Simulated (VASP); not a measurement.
# Sr4S3O (Pm-3m) in VASP: single point with PBEsol

Aim: the single point of Sr4S3O with PBEsol.

Program: VASP 6.6.1. These are calculated values, not measurements. Logs are shortened: lines on timing, memory, paths and dates and some standing lists are left out, and cuts for length are marked.

**1. The cell of the first run**

The structure is cubic, space group Pm-3m (No. 221). Conventional cell: a = 5.903 Å, b = 5.903 Å, c = 5.903 Å, α = 90.00°, β = 90.00°, γ = 90.00°. Sr (site symmetry 4/mmm) has 4 S at 2.95 Å and 2 O at 2.95 Å within 3.9 Å. Sr (site symmetry m-3m) has 6 S at 2.95 Å within 3.9 Å. Within 3.9 Å of S (site symmetry 4/mmm) lie 6 Sr at 2.95 Å. Within 3.9 Å of O (site symmetry m-3m) lie 6 Sr at 2.95 Å.

**2. Single point, PBEsol**

Input file INCAR:

```
SYSTEM = Sr4S3O
  PREC = Accurate
  ENCUT = 520
  EDIFF = 1E-7
  ISMEAR = 0
  SIGMA = 0.1
  LREAL = Auto
  LASPH = .True.
  NELM = 80
  ALGO = Normal
  ISIF = 2
  LWAVE = .False.
  LCHARG = .True.
  GGA = PS
  LELF = .True.
  LVHAR = .True.
  ISYM = 0
  NBANDS = 78
```

Input file KPOINTS:

```
Automatic mesh
0
Gamma
  2 2 2
  0.5 0.5 0.5
```

Input file POSCAR:

```
Sr4S3O
1.0
   -5.9030000000      5.9030000000      0.0000000000
    0.0000000000      5.9030000000     -5.9030000000
   -5.9030000000      0.0000000000     -5.9030000000
Sr S O
8 6 2
Direct
    0.7500000000      0.2500000000      0.2500000000
    0.2500000000      0.7500000000      0.7500000000
    0.7500000000      0.7500000000      0.7500000000
    0.2500000000      0.2500000000      0.2500000000
    0.2500000000      0.7500000000      0.2500000000
    0.7500000000      0.2500000000      0.7500000000
    0.7500000000      0.7500000000      0.2500000000
    0.2500000000      0.2500000000      0.7500000000
    0.5000000000      0.0000000000      0.0000000000
    0.0000000000      0.5000000000      0.5000000000
    0.5000000000      0.5000000000      0.0000000000
    0.0000000000      0.0000000000      0.5000000000
    0.0000000000      0.5000000000      0.0000000000
    0.5000000000      0.0000000000      0.5000000000
    0.5000000000      0.5000000000      0.5000000000
    0.0000000000      0.0000000000      0.0000000000
```

Potentials or basis: VASP PAW PBE potentials, release 64 (Sr_sv, S, O).

Started as:

```sh
$ cat potpaw_PBE.64/Sr_sv/POTCAR potpaw_PBE.64/S/POTCAR potpaw_PBE.64/O/POTCAR > POTCAR
$ mpirun -np 1 vasp_std > vasp.out
```

OUTCAR:

```text
SYSTEM = Sr4S3O
   PREC = Accurate
   ENCUT = 520
   EDIFF = 1E-7
   ISMEAR = 0
   LREAL = Auto
   LASPH = .True.
   NELM = 80
   ISIF = 2
   GGA = PS
   ISYM = 0

 ion  position               nearest neighbor table
   1  0.750  0.250  0.250-  11 2.95  12 2.95  13 2.95  14 2.95  15 2.95  16 2.95   4 4.17   6 4.17
                             7 4.17   3 4.17   6 4.17   8 4.17   3 4.17   5 4.17   7 4.17   4 4.17
   2  0.250  0.750  0.750-  11 2.95  12 2.95  13 2.95  14 2.95  15 2.95  16 2.95   3 4.17   5 4.17
                             8 4.17   4 4.17   5 4.17   7 4.17   4 4.17   6 4.17   8 4.17   3 4.17
   3  0.750  0.750  0.750-   9 2.95  10 2.95  11 2.95  12 2.95  13 2.95  14 2.95   2 4.17   6 4.17
                             7 4.17   1 4.17   5 4.17   7 4.17   1 4.17   6 4.17   8 4.17   2 4.17
   4  0.250  0.250  0.250-   9 2.95  10 2.95  11 2.95  12 2.95  13 2.95  14 2.95   1 4.17   5 4.17
                             8 4.17   2 4.17   6 4.17   8 4.17   2 4.17   5 4.17   7 4.17   1 4.17
   5  0.250  0.750  0.250-   9 2.95  10 2.95  11 2.95  12 2.95  15 2.95  16 2.95   2 4.17   4 4.17
                             7 4.17   2 4.17   3 4.17   8 4.17   1 4.17   4 4.17   8 4.17   1 4.17
   6  0.750  0.250  0.750-   9 2.95  10 2.95  11 2.95  12 2.95  15 2.95  16 2.95   1 4.17   3 4.17
                             8 4.17   1 4.17   4 4.17   7 4.17   2 4.17   3 4.17   7 4.17   2 4.17
   7  0.750  0.750  0.250-   9 2.95  10 2.95  13 2.95  14 2.95  15 2.95  16 2.95   1 4.17   3 4.17
                             5 4.17   2 4.17   3 4.17   6 4.17   1 4.17   4 4.17   6 4.17   2 4.17
   8  0.250  0.250  0.750-   9 2.95  10 2.95  13 2.95  14 2.95  15 2.95  16 2.95   2 4.17   4 4.17
                             6 4.17   1 4.17   4 4.17   5 4.17   2 4.17   3 4.17   5 4.17   1 4.17
   9  0.500  0.000  0.000-   3 2.95   4 2.95   5 2.95   6 2.95   7 2.95   8 2.95
  10  0.000  0.500  0.500-   3 2.95   4 2.95   5 2.95   6 2.95   7 2.95   8 2.95
  11  0.500  0.500  0.000-   1 2.95   2 2.95   3 2.95   4 2.95   5 2.95   6 2.95
  12  0.000  0.000  0.500-   1 2.95   2 2.95   3 2.95   4 2.95   5 2.95   6 2.95
  13  0.000  0.500  0.000-   1 2.95   2 2.95   3 2.95   4 2.95   7 2.95   8 2.95
  14  0.500  0.000  0.500-   1 2.95   2 2.95   3 2.95   4 2.95   7 2.95   8 2.95
  15  0.500  0.500  0.500-   1 2.95   2 2.95   5 2.95   6 2.95   7 2.95   8 2.95
  16  0.000  0.000  0.000-   1 2.95   2 2.95   5 2.95   6 2.95   7 2.95   8 2.95

IMPORTANT INFORMATION: All symmetrisations will be switched off!
NOSYMM: (Re-)initialisation of all symmetry stuff for point group C_1.

----------------------------------------------------------------------------------------

                                     Primitive cell

  volume of cell :     411.3849

  direct lattice vectors                    reciprocal lattice vectors
    -5.903000000  5.903000000  0.000000000    -0.084702694  0.084702694  0.084702694
     0.000000000  5.903000000 -5.903000000     0.084702694  0.084702694 -0.084702694
    -5.903000000  0.000000000 -5.903000000    -0.084702694 -0.084702694 -0.084702694

  length of vectors
     8.348102659  8.348102659  8.348102659     0.146709369  0.146709369  0.146709369

  position of ions in fractional coordinates (direct lattice)
     0.750000000  0.250000000  0.250000000
     0.250000000  0.750000000  0.750000000
     0.750000000  0.750000000  0.750000000
     0.250000000  0.250000000  0.250000000
     0.250000000  0.750000000  0.250000000
     0.750000000  0.250000000  0.750000000
[... 8 lines left out ...]
     0.500000000  0.500000000  0.500000000
     0.000000000  0.000000000  0.000000000

  ion indices of the primitive-cell ions
   primitive index   ion index
                 1           1
                 2           2
                 3           3
                 4           4
                 5           5
                 6           6
[... 8 lines left out ...]
                15          15
                16          16

----------------------------------------------------------------------------------------

 KPOINTS: Automatic mesh

Automatic generation of k-mesh.
 Grid dimensions read from file:
 generate k-points for:    2    2    2

 Generating k-lattice:

  Cartesian coordinates                     Fractional coordinates (reciprocal lattice)
    -0.042351347  0.042351347  0.042351347     0.500000000  0.000000000  0.000000000
     0.042351347  0.042351347 -0.042351347     0.000000000  0.500000000  0.000000000
    -0.042351347 -0.042351347 -0.042351347     0.000000000  0.000000000  0.500000000

  Length of vectors
     0.073354684  0.073354684  0.073354684

  Shift w.r.t. Gamma in fractional coordinates (k-lattice)
     0.500000000  0.500000000  0.500000000

 Subroutine IBZKPT returns following result:
 ===========================================

 Found     16 irreducible k-points:

 Following reciprocal coordinates:
            Coordinates               Weight
  0.250000  0.250000  0.250000      2.000000
  0.250000  0.000000  0.000000      2.000000
  0.000000  0.000000 -0.250000      2.000000
  0.000000  0.250000  0.000000      2.000000
 -0.250000  0.250000  0.250000      2.000000
  0.250000 -0.250000  0.250000      2.000000
[... 8 lines left out ...]
  0.000000  0.250000  0.500000      2.000000
  0.500000  0.250000  0.000000      2.000000
   k-points           NKPTS =     16   k-points in BZ     NKDIM =     16   number of bands    NBANDS=     78
   number of dos      NEDOS =    301   number of ions     NIONS =     16
   total plane-waves  NPLWV = 262144
   dimension x,y,z NGX =    64 NGY =   64 NGZ =   64
   dimension x,y,z NGXF=   128 NGYF=  128 NGZF=  128
   ions per type =               8   6   2
   NGX,Y,Z   is equivalent  to a cutoff of  12.75, 12.75, 12.75 a.u.
   NGXF,Y,Z  is equivalent  to a cutoff of  25.49, 25.49, 25.49 a.u.
 SYSTEM =  Sr4S3O
   PREC   = accura    normal or accurate (medium, high low for compatibility)
   ISTART =      0    job   : 0-new  1-cont  2-samecut
   ICHARG =      2    charge: 1-file 2-atom 10-const
   ISPIN  =      1    spin polarized calculation?
   LNONCOLLINEAR =      F non collinear calculations
   LSORBIT =      F    spin-orbit coupling
   LASPH  =      T    aspherical Exc in radial PAW
   ENCUT  =  520.0 eV  38.22 Ry    6.18 a.u.  15.52 15.52 15.52*2*pi/ulx,y,z
   NELM   =     80;   NELMIN=  2; NELMDL= -5     # of ELM steps
   EDIFF  = 0.1E-06   stopping-criterion for ELM
   LREAL  =      T    real-space projection
   EDIFFG = 0.1E-05   stopping-criterion for IOM
   NSW    =      0    number of steps for IOM
   IBRION =     -1    ionic relax: 0-MD 1-quasi-New 2-CG
   NFREE  =      0    steps in history (QN), initial steepest desc. (CG)
   ISIF   =      2    stress and relaxation
   ISYM   =      0    0-nonsym 1-usesym 2-fastsym
   POTIM  = 0.5000    time-step for ionic-motion
   TEBEG  =    0.0;   TEEND  =   0.0 temperature during run
   PSTRESS=    0.0 pullay stress
   NELECT =     128.0000    total number of electrons
   NUPDOWN=      -1.0000    fix difference up-down
   EMIN   =  10.00;   EMAX   =-10.00  energy-range for DOS
   EFERMI =   0.00;   METHOD = LEGACY
   ISMEAR =     0;   SIGMA  =   0.10  broadening in eV -4-tet -1-fermi 0-gaus
   EFERMI_NEDOS =   21; number of points for ismear=-14 and -15
   IALGO  =     38    algorithm
   IMIX   =      4    mixing-type and parameters
     AMIX     =   0.40;   BMIX     =  1.00
     AMIX_MAG =   1.60;   BMIX_MAG =  1.00
  volume/ion in A,a.u.               =      25.71       173.51
  Fermi-wavevector in a.u.,A,eV,Ry     =   1.109333  2.096336 16.743606  1.230620
  Thomas-Fermi vector in A             =   2.245872
   LORBIT       =      0    0 simple, 1 ext, 2 COOP (PROOUT), +10 PAW based schemes
   GGA     = PS    functional components
   LHFCALC =     F    Hartree Fock is set to
   AEXX    =    0.0000 exact exchange contribution
   IVDW    =     0    specifies the selected vdW correction
   LEPSILON=     F    determine dielectric tensor
   LRPA    =     F    only Hartree local field effects (RPA)
 non-spin polarized calculation
 Gauss-broadening in eV      SIGMA  =   0.10
  energy-cutoff  :      520.00
  volume of cell :      411.38
 maximum number of plane-waves:     11092
 NGX is ok and might be reduce to    64
   NGX = 31   NGY = 31   NGZ = 31

 number of electron     127.9999990 magnetization

 Free energy of the ion-electron system (eV)
  ---------------------------------------------------
  ext. energy  EPLUGINS =         0.00000000
  ---------------------------------------------------
  free energy    TOTEN  =       -86.24842117 eV

  energy without entropy =      -86.24842117  energy(sigma->0) =      -86.24842117

 E-fermi :   2.3297     XC(G=0):  -9.1634

 val. band max:        1.7760693969   @ k =   0.2500   0.2500   0.2500
 cond. band min:       4.3350420895   @ k =   0.2500   0.2500   0.2500
 fundamental gap:      2.5589726926
 Fermi energy:         2.3296564049

 k-point     1 :       0.2500    0.2500    0.2500
  band No.  band energies     occupation
      1     -31.7749      2.00000
      2     -31.7621      2.00000
      3     -31.7587      2.00000
      4     -31.7587      2.00000
      5     -31.7537      2.00000
      6     -31.7537      2.00000
[... 68 lines left out ...]
     75       6.7152      0.00000
     76       7.3748      0.00000

 k-point     2 :       0.2500    0.0000    0.0000
  band No.  band energies     occupation
      1     -31.7749      2.00000
      2     -31.7621      2.00000
      3     -31.7587      2.00000
      4     -31.7587      2.00000
      5     -31.7537      2.00000
      6     -31.7537      2.00000
[... 68 lines left out ...]
     75       6.7152      0.00000
     76       7.3747      0.00000

 k-point     3 :       0.0000    0.0000   -0.2500
  band No.  band energies     occupation
      1     -31.7749      2.00000
      2     -31.7621      2.00000
      3     -31.7587      2.00000
      4     -31.7587      2.00000
      5     -31.7537      2.00000
      6     -31.7537      2.00000
[... 1016 lines left out ...]
     75       7.1024      0.00000
     76       7.1610      0.00000

 k-point    16 :       0.5000    0.2500    0.0000
  band No.  band energies     occupation
      1     -31.7688      2.00000
      2     -31.7645      2.00000
      3     -31.7588      2.00000
      4     -31.7587      2.00000
      5     -31.7567      2.00000
      6     -31.7536      2.00000
[... 68 lines left out ...]
     75       7.1035      0.00000
     76       7.1620      0.00000
 [bands above 76 left out]

------------------------ aborting loop because EDIFF is reached ----------------------------------------

  FORCE on cell =-STRESS in cart. coord.  units (eV):
  Direction    XX          YY          ZZ          XY          YZ          ZX
  --------------------------------------------------------------------------------------
  -------------------------------------------------------------------------------------
  Total       -5.5013301     -5.5013275     -5.5013271      0.0000032      0.0000001      0.0000016
  in kB      -21.4254493    -21.4254395    -21.4254379      0.0000123      0.0000006      0.0000061
  external PRESSURE =     -21.4254422 kB  Pullay stress =       0.0000000 kB

 VOLUME and BASIS-vectors are now :
 -----------------------------------------------------------------------------
  energy-cutoff  :      520.00
  volume of cell :      411.38
      direct lattice vectors                 reciprocal lattice vectors
    -5.903000000  5.903000000  0.000000000    -0.084702694  0.084702694  0.084702694
     0.000000000  5.903000000 -5.903000000     0.084702694  0.084702694 -0.084702694
    -5.903000000  0.000000000 -5.903000000    -0.084702694 -0.084702694 -0.084702694

 POSITION                                       TOTAL-FORCE (eV/Angst)
 -----------------------------------------------------------------------------------
     -5.90300      5.90300     -2.95150        -0.000001     -0.000001     -0.000000
     -5.90300      5.90300     -8.85450         0.000000      0.000001     -0.000001
     -8.85450      8.85450     -8.85450        -0.000001     -0.000001     -0.000002
     -2.95150      2.95150     -2.95150        -0.000001      0.000003      0.000001
     -2.95150      5.90300     -5.90300         0.000005     -0.000002     -0.000001
     -8.85450      5.90300     -5.90300        -0.000001      0.000000      0.000000
[... 8 lines left out ...]
     -5.90300      5.90300     -5.90300        -0.000001     -0.000000      0.000001
      0.00000      0.00000      0.00000         0.000001     -0.000000     -0.000000
 -----------------------------------------------------------------------------------
    total drift:                                0.000008     -0.000000     -0.000004

  FREE ENERGIE OF THE ION-ELECTRON SYSTEM (eV)
  ---------------------------------------------------
  free  energy   TOTEN  =       -86.2484211750 eV

  energy  without entropy=      -86.2484211750  energy(sigma->0) =      -86.24842117
```

It took 15 min on 1 thread of Intel Xeon Platinum 8559C (Emerald Rapids), shared host; peak memory 0.74 GiB.

What came out:

| Property | Result |
| --- | --- |
| Free energy | -86.2484 eV |
| Pressure | -2.1 GPa |
| Band gap on the k mesh | 2.56 eV |

Levels at points of the mesh, in eV from the valence-band top:
```tsv
k point	band 61	band 62	band 63	band 64	band 65	band 66	band 67	band 68
(0.25, 0.25, 0.25)	-0.40	-0.14	0.00	0.00	2.56	2.61	2.61	3.47
```

Caveat: the PAW data sets were made with another functional, which shifts forces and pressure a little; a shifted mesh leaves out Γ, where band edges can lie. A k mesh can miss the band edges.
